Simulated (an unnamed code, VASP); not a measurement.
# Cross-check of ZrO2 (Cubic zirconia) between VASP and the unnamed code, part 2 of 3

Aim: how closely do two programs agree when they are given the same cell, functional and k mesh? The cell is taken from a series of runs on this material, whose earlier steps may have relaxed, scaled, displaced or heated it; both programs get it as it stands.

VASP 6.6.1 and the unnamed code.

So far: Starting point; VASP: zone-centre phonons, LDA, pair 1.

## (2) VASP: zone-centre phonons, LDA, pair 1 (continued)

Level of this step: LDA; plane waves and PAW (O, Zr_sv) (VASP).

Numbers of over 12 decimals in the logs are rounded to 6 here.

OUTCAR, selected parts (step 2):

```text
ion  position               nearest neighbor table
   1  0.250  0.250  0.250-   3 2.16   3 2.16   3 2.16   3 2.16
   2  0.750  0.750  0.750-   3 2.16   3 2.16   3 2.16   3 2.16
   3  0.000  0.000  0.000-   2 2.16   2 2.16   2 2.16   1 2.16   2 2.16   1 2.16   1 2.16   1 2.16

  LATTYP: Found a face centered cubic cell.
 ALAT       =     4.9927379988

 Subroutine GETGRP returns: Found 48 space group operations
 (whereof 48 operations were pure point group operations)

The static configuration has the point symmetry O_h .

 Found     29 irreducible k-points:

   k-points           NKPTS =     29   k-points in BZ     NKDIM =     29   number of bands    NBANDS=     18

   dimension x,y,z NGX =    28 NGY =   28 NGZ =   28
   dimension x,y,z NGXF=    56 NGYF=   56 NGZF=   56

   ENCUT  =  600.0 eV  44.10 Ry    6.64 a.u.   7.05  7.05  7.05*2*pi/ulx,y,z

   NELECT =      24.0000    total number of electrons

 k-points in reciprocal lattice and weights: Automatic mesh
   0.00000000  0.00000000  0.00000000       0.002
   0.12500000  0.00000000  0.00000000       0.016
   0.25000000  0.00000000  0.00000000       0.016
   0.37500000  0.00000000  0.00000000       0.016
   0.50000000  0.00000000  0.00000000       0.008
   0.12500000  0.12500000  0.00000000       0.012
   0.25000000  0.12500000  0.00000000       0.047
   0.37500000  0.12500000  0.00000000       0.047
   0.50000000  0.12500000  0.00000000       0.047
[...]
-0.37500000  0.50000000  0.12500000       0.023
  -0.25000000  0.50000000  0.25000000       0.012

 average (electrostatic) potential at core
       1 -67.0458       2 -67.0458       3 -74.6919

  Total        1.1726067      1.1726067      1.1726067      0.0000000     -0.0000000      0.0000000
  in kB       60.3818798     60.3818798     60.3818798      0.0000000     -0.0000000      0.0000000
  external PRESSURE =      60.3818798 kB  Pullay stress =       0.0000000 kB

  energy-cutoff  :      600.00
  volume of cell :       31.11
      direct lattice vectors                 reciprocal lattice vectors
     0.000000000  2.496368999  2.496368999    -0.200290903  0.200290903  0.200290903
     2.496368999  0.000000000  2.496368999     0.200290903 -0.200290903  0.200290903
     2.496368999  2.496368999  0.000000000     0.200290903  0.200290903 -0.200290903

 POSITION                                       TOTAL-FORCE (eV/Angst)
 -----------------------------------------------------------------------------------
      1.24818      1.24818      1.24818        -0.000000     -0.000000     -0.000000
      3.74455      3.74455      3.74455         0.000000      0.000000      0.000000
      0.00000      0.00000      0.00000         0.000000     -0.000000     -0.000000
 -----------------------------------------------------------------------------------
    total drift:                                0.000000      0.000000      0.000000

 MACROSCOPIC STATIC DIELECTRIC TENSOR (including local field effects in DFT)
 ------------------------------------------------------
           5.794137     0.000000    -0.000000
           0.000000     5.794137     0.000000
           0.000000     0.000000     5.794137
 ------------------------------------------------------

 PIEZOELECTRIC TENSOR (including local field effects)  for field in x, y, z        (C/m^2)
          XX          YY          ZZ          XY          YZ          ZX
  --------------------------------------------------------------------------------
  x     0.00000     0.00000     0.00000     0.00000     0.00000     0.00000
  y     0.00000     0.00000     0.00000     0.00000     0.00000     0.00000
  z     0.00000     0.00000     0.00000     0.00000     0.00000     0.00000

 BORN EFFECTIVE CHARGES (including local field effects) (in |e|, cummulative output)
 ---------------------------------------------------------------------------------
 ion    1
    1    -2.87486     0.00000     0.00000
    2     0.00000    -2.87486     0.00000
    3     0.00000     0.00000    -2.87486
 ion    2
    1    -2.87486     0.00000     0.00000
    2     0.00000    -2.87486     0.00000
    3     0.00000     0.00000    -2.87486
 ion    3
    1     5.74971     0.00000     0.00000
    2    -0.00000     5.74971     0.00000
    3     0.00000     0.00000     5.74971

 Eigenvectors and eigenvalues of the dynamical matrix
 ----------------------------------------------------

   1 f  =   18.016910 THz   113.203587 2PiTHz  600.979445 cm-1    74.511921 meV
             X         Y         Z           dx          dy          dz
      1.248184  1.248184  1.248184     0.114010    0.402906   -0.569797
      3.744553  3.744553  3.744553    -0.114010   -0.402906    0.569797
      0.000000  0.000000  0.000000     0.000000    0.000000    0.000000

   2 f  =   18.016910 THz   113.203587 2PiTHz  600.979445 cm-1    74.511921 meV
             X         Y         Z           dx          dy          dz
      1.248184  1.248184  1.248184     0.680391   -0.192529   -0.000000
      3.744553  3.744553  3.744553    -0.680391    0.192529    0.000000
      0.000000  0.000000  0.000000     0.000000   -0.000000    0.000000

   3 f  =   18.016910 THz   113.203587 2PiTHz  600.979445 cm-1    74.511921 meV
             X         Y         Z           dx          dy          dz
      1.248184  1.248184  1.248184    -0.155143   -0.548269   -0.418726
      3.744553  3.744553  3.744553     0.155143    0.548269    0.418726
      0.000000  0.000000  0.000000    -0.000000    0.000000    0.000000

   4 f  =    8.706163 THz    54.702437 2PiTHz  290.406348 cm-1    36.005782 meV
             X         Y         Z           dx          dy          dz
      1.248184  1.248184  1.248184    -0.607219    0.037926    0.000000
      3.744553  3.744553  3.744553    -0.607219    0.037926   -0.000000
      0.000000  0.000000  0.000000     0.508609   -0.031767    0.000000

   5 f  =    8.706163 THz    54.702437 2PiTHz  290.406348 cm-1    36.005782 meV
             X         Y         Z           dx          dy          dz
      1.248184  1.248184  1.248184    -0.000000   -0.000000   -0.608403
      3.744553  3.744553  3.744553    -0.000000   -0.000000   -0.608403
      0.000000  0.000000  0.000000     0.000000   -0.000000    0.509600

   6 f  =    8.706163 THz    54.702437 2PiTHz  290.406348 cm-1    36.005782 meV
             X         Y         Z           dx          dy          dz
      1.248184  1.248184  1.248184    -0.037926   -0.607219    0.000000
      3.744553  3.744553  3.744553    -0.037926   -0.607219    0.000000
      0.000000  0.000000  0.000000     0.031767    0.508609    0.000000

   7 f/i=    0.000028 THz     0.000175 2PiTHz    0.000929 cm-1     0.000115 meV
             X         Y         Z           dx          dy          dz
      1.248184  1.248184  1.248184    -0.356193    0.053932    0.008011
      3.744553  3.744553  3.744553    -0.356193    0.053932    0.008011
      0.000000  0.000000  0.000000    -0.850505    0.128776    0.019128

   8 f/i=    0.000028 THz     0.000175 2PiTHz    0.000929 cm-1     0.000115 meV
             X         Y         Z           dx          dy          dz
      1.248184  1.248184  1.248184     0.015403    0.048749    0.356697
      3.744553  3.744553  3.744553     0.015403    0.048749    0.356697
      0.000000  0.000000  0.000000     0.036780    0.116402    0.851707

   9 f/i=    0.000028 THz     0.000175 2PiTHz    0.000929 cm-1     0.000115 meV
             X         Y         Z           dx          dy          dz
      1.248184  1.248184  1.248184     0.052302    0.352932   -0.050494
      3.744553  3.744553  3.744553     0.052302    0.352932   -0.050494
      0.000000  0.000000  0.000000     0.124885    0.842719   -0.120567

 MACROSCOPIC STATIC DIELECTRIC TENSOR IONIC CONTRIBUTION
 ------------------------------------------------------
          26.168752     0.000000    -0.000000
           0.000000    26.168752    -0.000000
          -0.000000    -0.000000    26.168752
 ------------------------------------------------------

 ELASTIC MODULI CONTR FROM IONIC RELAXATION (kBar)
 Direction    XX          YY          ZZ          XY          YZ          ZX
 --------------------------------------------------------------------------------
 XX          -0.0000     -0.0000     -0.0000     -0.0000     -0.0000     -0.0000
 YY          -0.0000     -0.0000     -0.0000     -0.0000     -0.0000     -0.0000
 ZZ          -0.0000     -0.0000     -0.0000     -0.0000     -0.0000     -0.0000
 XY          -0.0000     -0.0000     -0.0000   -416.6966      0.0000      0.0000
 YZ          -0.0000     -0.0000     -0.0000      0.0000   -416.6966     -0.0000
 ZX          -0.0000     -0.0000     -0.0000      0.0000     -0.0000   -416.6966
 --------------------------------------------------------------------------------

 PIEZOELECTRIC TENSOR IONIC CONTR  for field in x, y, z        (C/m^2)
          XX          YY          ZZ          XY          YZ          ZX
  --------------------------------------------------------------------------------
  x    -0.00000    -0.00000     0.00000     0.00000    -0.00000    -0.00000
  y    -0.00000     0.00000    -0.00000    -0.00000    -0.00000     0.00000
  z     0.00000     0.00000    -0.00000    -0.00000     0.00000    -0.00000
```

Energies printed during the response cycles are not total energies of the cell.

## (3) the unnamed code: zone-centre phonons, LDA, pair 1

The unnamed code runs on its PAW soft_1 files.

The same cell, functional (in two slightly different forms) and mesh now go to the unnamed code, which takes its cutoff from its data sets.

input.yaml reads:

```yaml
crystal:
  lattice:
    - [0.0, 2.4963689994, 2.4963689994]
    - [2.4963689994, 0.0, 2.4963689994]
    - [2.4963689994, 2.4963689994, 0.0]
  atoms:
    - { symbol: O, position: [0.25, 0.25, 0.25] }
    - { symbol: O, position: [0.75, 0.75, 0.75] }
    - { symbol: Zr, position: [0.0, 0.0, 0.0] }
kpoints:
  mp_grid: { grid: [8, 8, 8] }
hamiltonian:
  xc: lda
  pseudopotentials: { kind: paw, paw: { folder: soft_1 }, xc_functional: pbe }
scf:
  occupations: { method: fixed }
output:
  eigenvalues: true
phonons:
  method: dfpt
  dielectric: true
  rigid_motions: translations
```

The run is started by

```console
$ dft run input.yaml --threads 4 --pin off --max-ram 10240MiB --backend cpu --events-out ev --progress --plain --runs-dir out
```

Log:

```text
Engine: dft, aarch64-unknown-linux-gnu
Pseudopotentials: kind: paw
Pseudopotential: O, paw, valence charge 6, recommended cutoff 420 eV (normal), soft_1/O.paw
Pseudopotential: Zr, paw, valence charge 12, recommended cutoff 420 eV (normal), soft_1/Zr.paw
Functional definition: SPW92
  exchange = slater_x
  correlation = pw_c
Crystal: 3 atoms, lattice volume = 31.114 Å³
Basis set: ecut = 420 eV, 609 PW (Γ), exchange–correlation on 48×48×48 points (8 copies of the dense FFT grid, shifted against one another)
Bands: 16, of which v1, the nominal top of the filled ones, is band 12 counted from 1 (11 counted from 0)
Symmetry: 48 space group operations
k-points: 95 of 512 (irreducible under 4 space group operations, time reversal used)
Non-local potential: O, projectors of the file, l = 0: 2, l = 1: 2, l = 2: 1
Non-local potential: Zr, projectors of the file, l = 0: 3, l = 1: 2, l = 2: 2, l = 3: 1
PAW form: soft (Blöchl's): semilocal exchange-correlation on the pseudo side does not see the compensation charge
PAW frozen core: O, regenerated for the run's functional, and the local potential with it (the file was generated under x = pbe(κ = 0.804, μ = 0.219515), c = pbe(β = 0.066725))
PAW frozen core: Zr, regenerated for the run's functional, and the local potential with it (the file was generated under x = pbe(κ = 0.804, μ = 0.219515), c = pbe(β = 0.066725))
PAW one-centre angular grid: O, 110 points (default); XC on 64 Gauss nodes
PAW one-centre angular grid: Zr, 590 points (default); XC on 64 Gauss nodes
Initial density: superposition of atomic densities (chi_scale 0.1, normalization cell, long waves kept (reshape's long-wave potential 0.00 eV rms))
Initial wavefunctions: pseudopotential atomic-orbital guess
Functional: x = slater, c = lda
SCF iter   1: F=—  HF=-5193.762134 eV  |F-HF|=—  |Δ(HF+E_count)|=         —  Δρ=5.84e-2  dr2=9.94e-1  ethr=3.10e-3  ⟨swp⟩=4.0  Hψ=6735  notcnv=0  defer=190
preconditioner: auto → none  [insulator: Δε(μ)=3.832 eV  Ē_g=17.773 eV  n_scr=14 (ndim 8)  ℏωp=31.2 eV  f_vac=0.000  ε∞_Penn≈4.1]
SCF iter   2: F=—  HF=-5193.598536 eV  |F-HF|=—  |Δ(HF+E_count)|=   1.64e-1  Δρ=3.73e-2  dr2=2.32e-1  ethr=3.10e-3  ⟨swp⟩=2.5  Hψ=3091  notcnv=0  defer=190
SCF iter   3: F=—  HF=-5193.585278 eV  |F-HF|=—  |Δ(HF+E_count)|=   1.33e-2  Δρ=1.74e-2  dr2=1.04e-1  ethr=9.69e-4  ⟨swp⟩=2.0  Hψ=2442  notcnv=0  defer=190
SCF iter   4: F=—  HF=-5193.567757 eV  |F-HF|=—  |Δ(HF+E_count)|=   1.75e-2  Δρ=2.76e-3  dr2=1.11e-3  ethr=4.33e-4  ⟨swp⟩=2.0  Hψ=2322  notcnv=0  defer=190
SCF iter   5: F=—  HF=-5193.568193 eV  |F-HF|=—  |Δ(HF+E_count)|=   4.35e-4  Δρ=3.24e-4  dr2=1.69e-5  ethr=4.60e-6  ⟨swp⟩=2.1  Hψ=2919  notcnv=0  defer=190
SCF iter   6: F=—  HF=-5193.568196 eV  |F-HF|=—  |Δ(HF+E_count)|=   3.54e-6  Δρ=8.16e-5  dr2=2.45e-6  ethr=7.06e-8  ⟨swp⟩=2.0  Hψ=2575  notcnv=0  defer=13
SCF iter   7: F=—  HF=-5193.568196 eV  |F-HF|=—  |Δ(HF+E_count)|=   4.17e-7  Δρ=1.78e-5  dr2=1.19e-7  ethr=1.02e-8  ⟨swp⟩=3.0  Hψ=2772  notcnv=0
SCF iter   8: F=—  HF=-5193.568196 eV  |F-HF|=—  |Δ(HF+E_count)|=   3.34e-8  Δρ=2.01e-6  dr2=1.40e-9  ethr=4.98e-10  ⟨swp⟩=2.9  Hψ=2801  notcnv=0
SCF iter   9: F=-5193.568196 eV  HF=-5193.568196 eV  |F-HF|=3.64e-12  |Δ(HF+E_count)|=  4.07e-10  Δρ=1.43e-7  dr2=5.37e-12  ethr=1.00e-12  ⟨swp⟩=8.8  Hψ=9182  notcnv=0
SCF 1 converged in 9 iterations: F = -5193.568196 eV  dr2 = 5.37e-12
  greatest PAW one-centre occupation: 0.994 electrons in one spin orbital (limit 2), on the Zr atom at site 2 (counted from 0), in its partial waves of l = 0
DFPT response loops at Γ: preconditioner auto → none (the input reference at scf.mixing.eps_inf says where Resta's filter doesn't serve); β = 0.50; Broyden in place of MSR1
SCF converged after 9 iterations
Free energy (F): -5193.568196 eV
Harris-Foulkes:  -5193.568196 eV  (|F-HF|=3.64e-12)
Internal energy: -5193.568196 eV  (E = F + TS)
E sigma→0 (E₀):  -5193.568196 eV
Fermi energy:    12.702532 eV
--- Per-component energies (eV) ---
  E_band       = -45.962235
  E_kinetic    = 658.304905
  E_local      = -1070.768867  (includes V_loc(G=0)·N_el)
  E_nonlocal   = 184.770186
  E_hartree    = 367.796902
  E_xc         = -297.715037
  E_vxc        = -367.873934  (∫ρ·V_xc dr)
  E_paw        = -3162.208024  (= ΣΔE_a)
  E_vpaw       = -185.989915  (= ΣTr[D̂ρ^β])
  E_aug_tail   = 0.001563  (compensation charges beyond the density's cutoff)
  E_ewald      = -1874.314066
  E_core_change = 0.564243  (= ΣΔE_core)
  E_smearing   = -0.000000  (= −TS)
  E_closure    = -0.000000  (closes the sum)
  Σ components = -5193.568196   (vs F -5193.568196, Δ=0.00e0)
--- Band table (eV; the first three rows and the last of 95) ---
  k-point 0: bands = [... 8 lower, 7.0754, 12.1377, 12.1377, 12.1377, 16.1048, 16.1048, 19.5045, 22.8120]
  k-point 1: bands = [... 8 lower, 7.5525, 11.7623, 11.8274, 11.8274, 16.4371, 16.4371, 19.9668, 22.2144]
  k-point 2: bands = [... 8 lower, 8.6504, 11.0125, 11.3055, 11.3055, 16.9082, 16.9082, 19.8285, 22.0665]
  k-point 94: bands = [... 8 lower, 10.2057, 10.2057, 11.2377, 12.4805, 17.2991, 17.4875, 19.5257, 19.5257]
--- Phonons (Γ-DFPT): 2 representative perturbations + reference, on 95 of 512 k-points (Σ response iterations 6) ---
  k mesh reduced under 4 symmetry operations, with k and −k counted as one. Each operation leaves every solved perturbation unchanged. A smaller set is not considered because the run solves the response to a homogeneous field
  ASR residual: 9.737e-5 → 0.000e0 eV/Å²; symmetrization residual: 1.095e-6 eV/Å²
  ASR residual per site (eV/Å²): 1.27e-5 1.27e-5 9.74e-5
  Γ frequencies (cm⁻¹): 0.00 0.00 0.00 284.69 284.69 284.69 598.28 598.28 598.28
  ε∞ (high-frequency dielectric tensor):
        5.783509    -0.000000     0.000000
        0.000000     5.783509     0.000000
       -0.000000    -0.000000     5.783509
  ε⁰ (static dielectric tensor: ions relaxed, cell fixed):
       33.015833    -0.000000    -0.000000
       -0.000000    33.015833     0.000000
       -0.000000     0.000000    33.015833
  ε⁰ − ε∞ (ionic part):
       27.232325    -0.000000    -0.000000
       -0.000000    27.232325     0.000000
       -0.000000     0.000000    27.232325
  softest optical mode at Γ: 284.69 cm⁻¹; the repairs (sum rule, projections) moved no ω² at Γ by more than (0.68 cm⁻¹)²
  Born effective charges Z* (e; rows j = field, columns β = displacement):
    site 0:
        -2.87487    0.00000   -0.00000
        -0.00000   -2.87487   -0.00000
         0.00000    0.00000   -2.87487
    site 1:
        -2.87487    0.00000   -0.00000
        -0.00000   -2.87487   -0.00000
         0.00000    0.00000   -2.87487
    site 2:
         5.74973   -0.00000    0.00000
         0.00000    5.74973    0.00000
        -0.00000   -0.00000    5.74973
  Z* charge neutrality: 8.849e-7 e pre-enforcement
  k-mesh period / interband length: 28.2 Å / 1.39 Å = 20.34 at k = (0.0000, 0.0000, 0.0000), direct gap 3.967 eV — 14 or more, which is no proof of convergence
  optical modes at Γ without the LO–TO term, one row a degenerate level:
      ω (cm⁻¹)  modes    IR ((D/Å)²/amu)
        284.69      3            96.5912
        598.28      3             0.0000
  optical modes at Γ + LO–TO along q̂ = [1.0000, 0.0000, 0.0000]:
      ω (cm⁻¹)  modes    IR ((D/Å)²/amu)
        284.69      2            64.3941
        598.28      3             0.0000
        680.19      1            32.1971
  optical modes at Γ + LO–TO along q̂ = [0.0000, 1.0000, 0.0000]:
      ω (cm⁻¹)  modes    IR ((D/Å)²/amu)
        284.69      2            64.3941
        598.28      3             0.0000
        680.19      1            32.1971
  optical modes at Γ + LO–TO along q̂ = [0.0000, 0.0000, 1.0000]:
      ω (cm⁻¹)  modes    IR ((D/Å)²/amu)
        284.69      2            64.3941
        598.28      3             0.0000
        680.19      1            32.1971
```

It took 9.9 s on 4 threads of Arm Neoverse N1, shared host; peak memory 0.46 GiB.

Reading the cycles: dr2 is the Hartree energy of the density residual (eV), the measure of convergence; HF is the Harris–Foulkes estimate of the energy, which meets the free energy F at convergence.

## (4) Side by side

Known differences besides the potentials themselves: fixed occupations in the unnamed code, narrow Gaussian smearing in VASP; the cutoff is 420 eV in the unnamed code and 600 eV in VASP; VASP's log shows a relativistic correction to its local exchange, the unnamed code's none. Total energies have different zeros and are not compared.

The two programs side by side:

| quantity | unnamed code | VASP | difference |
| --- | --- | --- | --- |
| ε∞ xx | 5.78 | 5.79 | -0.18 % |
| ε∞ yy | 5.78 | 5.79 | -0.18 % |
| ε∞ zz | 5.78 | 5.79 | -0.18 % |
| Born charge of O1 (mean of the diagonal) (e) | -2.87 | -2.87 | 0.00 |
| Born charge of Zr3 (mean of the diagonal) (e) | 5.75 | 5.75 | 0.00 |
| optical mode 1 to 3 (cm⁻¹) | 284.7 | 290.4 | -1.97 % |
| optical mode 4 to 6 (cm⁻¹) | 598.3 | 601.0 | -0.45 % |

Modes are paired by rising frequency, not by their patterns, so a pair may set unlike modes beside each other; they are those without the splitting of longitudinal modes.

(Part 2 of 3 ends here.)

[Lines on the potential files, build, host, timing and source positions are cut from VASP's logs without a mark.]

[Logs are printed without paths, hosts, clocks, repeated set-up lines and the standing remarks that a program may print on its own settings, such as how far it seeks lower states.]

[Hosts, paths, dates, database ids (printed as entryN), source tags and the programs' standing remarks are cut or masked in the printed files.]

[VASP runs that did not converge can be left out without a line of their own.]
